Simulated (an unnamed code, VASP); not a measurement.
# Cross-check of BaS between VASP and the unnamed code

Aim: how closely do two programs agree when they are given the same cell, functional and k mesh? The cell is taken from a series of runs on this material, whose earlier steps may have relaxed, scaled, displaced or heated it; both programs get it as it stands.

Main program and level: unnamed code; plane waves, with VASP 6.6.1 beside it; HF with an exact-exchange share of 1.

## 1. The starting structure

It takes space group Fm-3m (No. 225, cubic). The conventional cell has a = 6.388 Å, b = 6.388 Å, c = 6.388 Å, α = 90.00°, β = 90.00°, γ = 90.00°. Nearest to Ba lie 6 S at 3.19 Å. Nearest to S lie 6 Ba at 3.19 Å. Farther neighbours and most contacts between anions are not listed.

As a file:

```cif
data_structure
_symmetry_space_group_name_H-M 'Fm-3m'
_symmetry_Int_Tables_number 225
_cell_length_a 6.3875
_cell_length_b 6.3875
_cell_length_c 6.3875
_cell_angle_alpha 90.000
_cell_angle_beta 90.000
_cell_angle_gamma 90.000
_cell_volume 260.61
loop_
_atom_site_label
_atom_site_type_symbol
_atom_site_symmetry_multiplicity
_atom_site_Wyckoff_symbol
_atom_site_fract_x
_atom_site_fract_y
_atom_site_fract_z
_atom_site_occupancy
Ba1 Ba 4 a 0.00000 0.00000 0.00000 1
S1 S 4 b 0.50000 0.00000 0.00000 1
```

## 2. The unnamed code: single point, HF with an exact-exchange share of 1

The unnamed code runs on its PAW soft_1 files.

With cell and atoms fixed, the geometry can't cause a difference; cores, projectors, grids and the points listed under the comparison can.

input.yaml reads:

```yaml
crystal:
  lattice:
    - [0.0, 3.19375, 3.19375]
    - [3.19375, 0.0, 3.19375]
    - [3.19375, 3.19375, 0.0]
  atoms:
    - { symbol: Ba, position: [0.0, 0.0, 0.0] }
    - { symbol: S, position: [0.5, 0.5, 0.5] }
kpoints:
  mp_grid: { grid: [4, 4, 4] }
  band_path:
    path:
      - [0.0, 0.0, 0.0]
      - [0.5, 0.0, 0.5]
      - [0.625, 0.25, 0.625]
      - [0.375, 0.375, 0.75]
      - [0.5, 0.5, 0.5]
      - [0.5, 0.25, 0.75]
    npoints: 1
hamiltonian:
  xc: hf
  pseudopotentials: { kind: paw, paw: { folder: soft_1 } }
scf:
  occupations: { method: fixed }
  n_extra_bands: 4
output:
  eigenvalues: true
```

On the command line:

```console
dft run input.yaml --threads 24 --pin off --max-ram 82944MiB --backend cuda --events-out ev --progress --plain --runs-dir out --devices 1 --max-vram 78GiB
```

Numbers of over 12 decimals in the logs are rounded to 6 here.

Output:

```text
scf.n_extra_bands = 4 over 8 filled bands (N_el = 16.0): the run solves 12 bands
GPUs: using 1 of 1 available (devices: 1).
Engine: dft, aarch64-unknown-linux-gnu
Pseudopotentials: kind: paw
Pseudopotential: Ba, paw, valence charge 10, recommended cutoff 420 eV (normal), soft_1/Ba.paw
Pseudopotential: S, paw, valence charge 6, recommended cutoff 420 eV (normal), soft_1/S.paw
Functional definition: HF
  exchange = exact_x
  correlation = 0
davidson cushion auto → on  (no smearing: the cushion is to keep the highest requested band from converging to the state above it; pin scf.eigensolver.cushion to override)
[...]
Crystal: 2 atoms, lattice volume = 65.153 Å³
Basis set: ecut = 420 eV, 1243 PW (Γ)
Bands: 12, of which v1, the nominal top of the filled ones, is band 8 counted from 1 (7 counted from 0)
Symmetry: 48 space group operations
Space group: Fm-3m (ITA 225), of the structure as read, at distance tolerance 4.0e-5 Å
k-points: 8 of 64
Non-local potential: Ba, projectors of the file, l = 0: 3, l = 1: 2, l = 2: 2, l = 3: 2
Non-local potential: S, projectors of the file, l = 0: 2, l = 1: 2, l = 2: 1
PAW form: soft (Blöchl's): semilocal exchange-correlation on the pseudo side does not see the compensation charge
PAW frozen core: Ba, regenerated for the run's functional, and the local potential with it (the file was generated under x = pbe(κ = 0.804, μ = 0.219515), c = pbe(β = 0.066725))
PAW frozen core: S, regenerated for the run's functional, and the local potential with it (the file was generated under x = pbe(κ = 0.804, μ = 0.219515), c = pbe(β = 0.066725))
PAW one-centre angular grid: Ba, 194 points (default); XC on 64 Gauss nodes
PAW one-centre angular grid: S, 110 points (default); XC on 64 Gauss nodes
Initial density: superposition of atomic densities (chi_scale 0.1, normalization cell, long waves kept (reshape's long-wave potential 0.00 eV rms))
Initial wavefunctions: pseudopotential atomic-orbital guess
[...]
Functional: x = pbe(κ = 0.804, μ = 0.219515), c = none, warm-up for x = 0 pbe(κ = 0.804, μ = 0.219515) + 1 exact, c = none
SCF iter   1: F=—  HF=-6755.953785 eV  |F-HF|=—  |Δ(HF+E_count)|=         —  Δρ=2.01e-2  dr2=4.05e-1  ethr=1.00e-1  ⟨swp⟩=6.9  Hψ=353  notcnv=0
preconditioner: auto → none  [insulator: Δε(μ)=2.346 eV  Ē_g=12.107 eV  n_scr=14 (ndim 8)  ℏωp=17.2 eV  f_vac=0.000]
SCF iter   2: F=—  HF=-6755.928217 eV  |F-HF|=—  |Δ(HF+E_count)|=   2.56e-2  Δρ=9.12e-3  dr2=8.18e-2  ethr=2.53e-3  ⟨swp⟩=5.8  Hψ=309  notcnv=0  defer=2
[...]
SCF iter   5: F=-6755.947930 eV  HF=-6755.947915 eV  |F-HF|=1.50e-5  |Δ(HF+E_count)|=   2.17e-4  Δρ=1.03e-4  dr2=4.24e-6  ethr=3.97e-6  ⟨swp⟩=4.2  Hψ=290  notcnv=0  defer=1
SCF 1 stopped early in 5 iterations: F = -6755.947930 eV  dr2 = 4.24e-6
  greatest PAW one-centre occupation: 0.955 electrons in one spin orbital (limit 2), on the Ba atom at site 0 (counted from 0), in its partial waves of l = 0
[...]
Exchange kernel: α = 1.0000, full range, Wigner–Seitz truncation, v(0) = 8980.9157 eV·Å³, q-mesh 4×4×4, nearest image of the exchange supercell L = 18.07 Å, pair-density grid 18×18×18, without the augmentation charges, whose exchange is taken in its separable form by FFT convolution over the k-point mesh (sized by the pseudopotential files, 25×25×25 at the most), smooth part of the exact exchange by density-matrix convolution in up to 1.57 GiB of GPU memory as planned if the GPU has room (build and FFT work areas not counted)
Frozen-core exchange: fock
SCF iter   1: F=—  HF=-6775.327454 eV  |F-HF|=—  |Δ(HF+E_count)|=         —  Δρ=7.53e-3  dr2=4.69e-2  ethr=2.65e-7  ⟨swp⟩=8.4  Hψ=643  notcnv=0
preconditioner: auto → none  [insulator: Δε(μ)=8.924 eV  Ē_g=21.443 eV  n_scr=14 (ndim 8)  ℏωp=17.2 eV  f_vac=0.001]
SCF iter   2: F=—  HF=-6775.299224 eV  |F-HF|=—  |Δ(HF+E_count)|=   2.82e-2  Δρ=2.54e-3  dr2=4.78e-2  ethr=2.65e-7  ⟨swp⟩=5.9  Hψ=458  notcnv=0
[...]
SCF iter   5: F=-6775.454326 eV  HF=-6775.454375 eV  |F-HF|=4.92e-5  |Δ(HF+E_count)|=   4.33e-4  Δρ=3.13e-4  dr2=2.21e-4  ethr=2.65e-7  ⟨swp⟩=4.6  Hψ=414  notcnv=0
SCF 2 stopped early in 5 iterations: F = -6775.454326 eV  dr2 = 2.21e-4
  greatest PAW one-centre occupation: 0.956 electrons in one spin orbital (limit 2), on the Ba atom at site 0 (counted from 0), in its partial waves of l = 0
hybrid outer 1: dexx = +2.600e-1 eV, tail = 1.40e-3 eV
[...]
Exchange kernel: α = 1.0000, full range, Wigner–Seitz truncation, v(0) = 8980.9157 eV·Å³, q-mesh 4×4×4, nearest image of the exchange supercell L = 18.07 Å, pair-density grid 18×18×18, without the augmentation charges, whose exchange is taken in its separable form by FFT convolution over the k-point mesh (sized by the pseudopotential files, 25×25×25 at the most), smooth part of the exact exchange by density-matrix convolution in up to 1.57 GiB of GPU memory as planned if the GPU has room (build and FFT work areas not counted)
Frozen-core exchange: fock
SCF iter   1: F=—  HF=-6775.457368 eV  |F-HF|=—  |Δ(HF+E_count)|=         —  Δρ=3.85e-4  dr2=2.03e-4  ethr=4.39e-5  ⟨swp⟩=3.0  Hψ=257  notcnv=0
[...]
SCF iter   6: F=-6775.457447 eV  HF=-6775.457447 eV  |F-HF|=3.12e-9  |Δ(HF+E_count)|=   4.61e-9  Δρ=1.97e-6  dr2=6.59e-9  ethr=1.57e-9  ⟨swp⟩=3.9  Hψ=298  notcnv=0
SCF 3 converged in 6 iterations: F = -6775.457447 eV  dr2 = 6.59e-9
hybrid outer 2: dexx = +2.646e-4 eV, tail = 6.45e-6 eV, Δε = 2.13e-2 eV (about 1.49e-3 eV left of the loop's levels)
[...]
Frozen-core exchange: fock
SCF iter   1: F=—  HF=-6775.457486 eV  |F-HF|=—  |Δ(HF+E_count)|=         —  Δρ=2.27e-5  dr2=2.26e-7  ethr=2.01e-7  ⟨swp⟩=3.1  Hψ=240  notcnv=0
[...]
SCF iter   2: F=-6775.457486 eV  HF=-6775.457486 eV  |F-HF|=6.96e-8  |Δ(HF+E_count)|=   1.03e-7  Δρ=1.39e-5  dr2=7.33e-8  ethr=1.09e-9  ⟨swp⟩=4.6  Hψ=349  notcnv=0
SCF 4 converged in 2 iterations: F = -6775.457486 eV  dr2 = 7.33e-8
hybrid outer 3: dexx = +6.012e-7 eV, tail = 2.12e-7 eV, Δε = 1.72e-3 eV (about 3.51e-4 eV left of the loop's levels)
the search or the solves at the SCF's close seem to have found levels that the self-consistency loop had missed (the run counts 1). By its estimate they hold under 1e-12 electrons; where the run keeps them, the occupations were computed again with them
[...]
NSCF: frozen V_eff on 6 k-points
hybrid SCF converged: 3 outer / 13 inner (+5 warm-up), last move |dexx| = 6.01e-7 eV, tail = 2.12e-7 eV
Stability not checked: this state was not tested for a lower state beside it, because the functional holds exact exchange (a hybrid, or Hartree-Fock), whose exchange loop this test does not read (fock_operator; see scf.lower_state_search)
Free energy (F): -6775.457486 eV
Frozen-core exchange: fock
Harris-Foulkes:  -6775.457487 eV  (|F-HF|=6.96e-8)
Internal energy: -6775.457486 eV  (E = F + TS)
E sigma→0 (E₀):  -6775.457486 eV
Fermi energy:    2.816094 eV
--- Per-component energies (eV) ---
  E_band       = -136.898011
  E_kinetic    = 264.832071
  E_local      = -428.404720  (includes V_loc(G=0)·N_el)
  E_nonlocal   = 124.094990
  E_hartree    = 125.660036
  E_xc         = 0.000000
  E_vxc        = 0.000000  (∫ρ·V_xc dr)
  E_exx        = -148.521144  (= α·E_x^exact, valence–valence)
  E_paw        = -5862.107895  (= ΣΔE_a)
  E_vpaw       = -51.698342  (= ΣTr[D̂ρ^β])
  E_aug_tail   = -0.000002  (compensation charges beyond the density's cutoff)
  E_ewald      = -850.237565
  E_core_change = -0.773258  (= ΣΔE_core)
  E_smearing   = -0.000000  (= −TS)
  E_closure    = -0.000000  (closes the sum)
  Σ components = -6775.457486   (vs F -6775.457486, Δ=0.00e0)
--- Band table (eV; the first three rows and the last of 8) ---
  k-point 0: bands = [... 4 lower, -10.6769, 2.8161, 2.8161, 2.8161, 13.7519, 14.2325, 14.2325, 14.2325]
  k-point 1: bands = [... 4 lower, -9.6660, 1.4930, 2.1087, 2.1087, 14.2924, 15.3160, 15.3160, 15.7971]
  k-point 2: bands = [... 4 lower, -9.0285, 0.4180, 1.5123, 1.5123, 15.6374, 16.3287, 17.4702, 17.4702]
  k-point 7: bands = [... 4 lower, -9.8803, 1.4203, 2.2343, 2.2343, 14.5461, 14.5461, 17.4367, 17.8398]
```

The job ended after 3.4 s (1 × NVIDIA GB200 (shared by up to 2 runs) with 24 threads of Arm Neoverse V2, shared host; peak memory 1.2 GiB).

## 3. VASP: single point, HF with an exact-exchange share of 1

The same cell, functional and mesh now go to VASP, with its own data sets.

Lines of VASP's logs that name or quote its potential files are left out.

The run reads the wave functions of an earlier VASP run, which isn't shown here.

INCAR reads:

```
SYSTEM = BaS
PREC = Accurate
ENCUT = 400
EDIFF = 1E-06
NELM = 100
ISMEAR = 0
SIGMA = 0.01
LREAL = .FALSE.
ALGO = Normal
LHFCALC = .TRUE.
AEXX = 1
GGA = PE
ALDAC = 0
AGGAC = 0
LASPH = .TRUE.
NBANDS = 14
PRECFOCK = Fast
LORBIT = 11
LWAVE = .FALSE.
LCHARG = .FALSE.
KPAR = 8
ISIF = 2
```

POSCAR reads:

```
BaS
1.0
    0.0000000000      3.1937500000      3.1937500000
    3.1937500000      0.0000000000      3.1937500000
    3.1937500000      3.1937500000      0.0000000000
Ba S
1 1
Direct
    0.0000000000      0.0000000000      0.0000000000
    0.5000000000      0.5000000000      0.5000000000
```

KPOINTS reads:

```
Automatic mesh
0
Gamma
4 4 4
0 0 0
```

PAW data sets: Ba_sv and S (PBE family, release 64).

On the command line:

```console
mpirun -np 8 vasp_std
```

Output:

```text
[banner, memory and clock lines left out]
running    8 mpi-ranks, on    1 nodes
 distrk:  each k-point on    1 cores,    8 groups
 distr:  one band on    1 cores,    1 groups

 POSCAR found type information on POSCAR BaS
 POSCAR found :  2 types and       2 ions
|                                                                             |
|           W    W    AA    RRRRR   N    N  II  N    N   GGGG   !!!           |
|           W    W   A  A   R    R  NN   N  II  NN   N  G    G  !!!           |
|           W    W  A    A  R    R  N N  N  II  N N  N  G       !!!           |
|           W WW W  AAAAAA  RRRRR   N  N N  II  N  N N  G  GGG   !            |
|           WW  WW  A    A  R   R   N   NN  II  N   NN  G    G                |
|           W    W  A    A  R    R  N    N  II  N    N   GGGG   !!!           |
|                                                                             |
|     For optimal performance we recommend to set                             |
|       NCORE = 2 up to number-of-cores-per-socket                            |
|     NCORE specifies how many cores store one orbital (NPAR=cpu/NCORE).      |
|     This setting can greatly improve the performance of VASP for DFT.       |
|     The default, NCORE=1 might be grossly inefficient on modern             |
|     multi-core architectures or massively parallel machines. Do your        |
|     Unfortunately you need to use the default for GW and RPA                |
|     calculations (for HF NCORE is supported but not extensively tested      |
|     yet).                                                                   |
|                                                                             |

 LDA part: xc-table for (Slater+PW92), standard interpolation
 found WAVECAR, reading the header
 POSCAR, INCAR and KPOINTS ok, starting setup
 FFT: planning ... GRIDC
 FFT: planning ... GRID_SOFT
 FFT: planning ... GRID
 reading WAVECAR
 the WAVECAR file was read successfully
 initial charge from wavefunction
 entering main loop
       N       E                     dE             d eps       ncg     rms          rms(c)
DAV:   1    -0.159017792278E+02   -0.15902E+02   -0.16814E+00   230   0.129E+01    0.415E+00
DAV:   2    -0.160671724178E+02   -0.16539E+00   -0.40827E-01   282   0.427E+00    0.420E+00
DAV:   3    -0.160602003159E+02    0.69721E-02   -0.38025E-02   242   0.140E+00    0.278E+00
DAV:   4    -0.160453099636E+02    0.14890E-01   -0.11455E-02   242   0.963E-01    0.169E+00
DAV:   5    -0.160418349446E+02    0.34750E-02   -0.10542E-02   236   0.810E-01    0.107E+00
DAV:   6    -0.160423364465E+02   -0.50150E-03   -0.54241E-03   260   0.528E-01    0.707E-01
DAV:   7    -0.160425124279E+02   -0.17598E-03   -0.13831E-03   268   0.244E-01    0.465E-01
DAV:   8    -0.160422432244E+02    0.26920E-03   -0.18437E-04   248   0.883E-02    0.254E-01
DAV:   9    -0.160420892286E+02    0.15400E-03   -0.20540E-04   230   0.884E-02    0.101E-01
DAV:  10    -0.160420915802E+02   -0.23516E-05   -0.19436E-04   236   0.832E-02    0.205E-02
DAV:  11    -0.160421160143E+02   -0.24434E-04   -0.81875E-05   248   0.536E-02    0.408E-02
DAV:  12    -0.160421174884E+02   -0.14741E-05   -0.11548E-05   248   0.219E-02    0.382E-02
DAV:  13    -0.160421120074E+02    0.54810E-05   -0.90268E-07   166   0.105E-02    0.243E-02
DAV:  14    -0.160421104594E+02    0.15480E-05   -0.45003E-06   230   0.136E-02    0.136E-02
DAV:  15    -0.160421112989E+02   -0.83949E-06   -0.35095E-06   224   0.104E-02
   1 F= -.16042111E+02 E0= -.16042111E+02  d E =-.119186E-23
```

Parts of OUTCAR (step 3):

```text
ion  position               nearest neighbor table
   1  0.000  0.000  0.000-   2 3.19   2 3.19   2 3.19   2 3.19   2 3.19   2 3.19
   2  0.500  0.500  0.500-   1 3.19   1 3.19   1 3.19   1 3.19   1 3.19   1 3.19

  LATTYP: Found a face centered cubic cell.
 ALAT       =     6.3875000000

 Subroutine GETGRP returns: Found 48 space group operations
 (whereof 48 operations were pure point group operations)

The static configuration has the point symmetry O_h .

 Found      8 irreducible k-points:

   k-points           NKPTS =      8   k-points in BZ     NKDIM =     64   number of bands    NBANDS=     14

   dimension x,y,z NGX =    30 NGY =   30 NGZ =   30
   dimension x,y,z NGXF=    60 NGYF=   60 NGZF=   60

   ENCUT  =  400.0 eV  29.40 Ry    5.42 a.u.   7.37  7.37  7.37*2*pi/ulx,y,z

   NELECT =      16.0000    total number of electrons

 k-points in reciprocal lattice and weights: Automatic mesh
   0.00000000  0.00000000  0.00000000       0.016
   0.25000000  0.00000000  0.00000000       0.125
   0.50000000  0.00000000  0.00000000       0.062
   0.25000000  0.25000000  0.00000000       0.094
   0.50000000  0.25000000  0.00000000       0.375
  -0.25000000  0.25000000  0.00000000       0.188
   0.50000000  0.50000000  0.00000000       0.047
  -0.25000000  0.50000000  0.25000000       0.094

  exchange ACFDT corr.  =         0.00000000  see jH, gK, PRB 81, 115126

 average (electrostatic) potential at core
       1 -19.8532       2 -69.9608

 E-fermi :  -1.5414

 k-point     1 :       0.0000    0.0000    0.0000
  band No.  band energies     occupation
    ...
      4     -15.1646      2.00000
      5     -15.1646      2.00000
      6      -1.6098      2.00000
      7      -1.6098      2.00000
      8      -1.6098      2.00000
      9       9.3297      0.00000
     10       9.7850      0.00000
     11       9.7850      0.00000
     12       9.7850      0.00000
     13      10.9326      0.00000
    ...

 k-point     2 :       0.2500    0.0000    0.0000
  band No.  band energies     occupation
    ...
      4     -15.1724      2.00000
      5     -14.1448      2.00000
      6      -2.9523      2.00000
      7      -2.3350      2.00000
      8      -2.3350      2.00000
      9       9.8918      0.00000
     10      10.8941      0.00000
     11      10.8941      0.00000
     12      11.3699      0.00000
     13      12.8759      0.00000
    ...

 k-point     3 :       0.5000    0.0000    0.0000
  band No.  band energies     occupation
    ...
      4     -15.1796      2.00000
      5     -13.5029      2.00000
      6      -4.0386      2.00000
      7      -2.9416      2.00000
      8      -2.9416      2.00000
      9      11.2992      0.00000
     10      11.8867      0.00000
     11      13.0274      0.00000
     12      13.0274      0.00000
     13      15.2693      0.00000
    ...

  Total        2.2716758      2.2716758      2.2716758      0.0000000     -0.0000000      0.0000000
  in kB       55.8629921     55.8629921     55.8629921      0.0000000     -0.0000000      0.0000000
  external PRESSURE =      55.8629921 kB  Pullay stress =       0.0000000 kB

  energy-cutoff  :      400.00
  volume of cell :       65.15
      direct lattice vectors                 reciprocal lattice vectors
     0.000000000  3.193750000  3.193750000    -0.156555773  0.156555773  0.156555773
     3.193750000  0.000000000  3.193750000     0.156555773 -0.156555773  0.156555773
     3.193750000  3.193750000  0.000000000     0.156555773  0.156555773 -0.156555773

 POSITION                                       TOTAL-FORCE (eV/Angst)
 -----------------------------------------------------------------------------------
      0.00000      0.00000      0.00000         0.000000     -0.000000      0.000000
      3.19375      3.19375      3.19375        -0.000000      0.000000     -0.000000
 -----------------------------------------------------------------------------------
    total drift:                                0.000000     -0.000004     -0.000007

  FREE ENERGIE OF THE ION-ELECTRON SYSTEM (eV)
  ---------------------------------------------------
  free  energy   TOTEN  =       -16.0421112989 eV

  energy  without entropy=      -16.0421112989  energy(sigma->0) =      -16.04211130

 total charge
# of ion       s       p       d       tot
------------------------------------------
    1        2.007   5.633   0.181   7.820
    2        1.299   2.522   0.000   3.821
--------------------------------------------------
tot          3.307   8.154   0.181  11.641

[... 3 further parts left out ...]
```

The k-mesh is coarse for unscreened exact exchange, which converges slowly with it. Harder data sets than Ba_sv exist (the GW ones), and pressures, volumes and forces can shift noticeably with them.

## 4. Side by side

Known differences besides the potentials themselves: exact exchange at q = 0 is treated differently, which shows on coarse meshes; VASP keeps PBE cores, the unnamed code makes them for the functional; fixed occupations in the unnamed code, narrow Gaussian smearing in VASP; the cutoff is 420 eV in the unnamed code and 400 eV in VASP; VASP takes a coarser grid for exact exchange (PRECFOCK = Fast). Total energies have different zeros and are not compared.

Compared:

```tsv
quantity	unnamed code	VASP	difference
gap on the k mesh (eV)	9.118	9.103	+0.016
```

A gap on the mesh is an upper bound, since the band edges may lie between its points.

## 5. Outcome

| Quantity | Value |
| --- | --- |
| difference in gap on the k mesh (single point, HF with an exact-exchange share of 1) | 0.016 eV |

The difference in gap on the k mesh is 0.016 eV (single point, HF with an exact-exchange share of 1), within the 0.08 eV picked in this series as the mark of a large difference. Such differences can come from data sets, numerical settings and the points named under the comparisons, not from the functional's error against experiment.

[Lines on the potential files, build, host, timing and source positions are cut from VASP's logs without a mark.]

[Logs are printed without paths, hosts, clocks, repeated set-up lines and the standing remarks that a program may print on its own settings, such as how far it seeks lower states.]

[Hosts, paths, dates, database ids (printed as entryN), source tags and the programs' standing remarks are cut or masked in the printed files.]

[VASP runs that did not converge can be left out without a line of their own.]
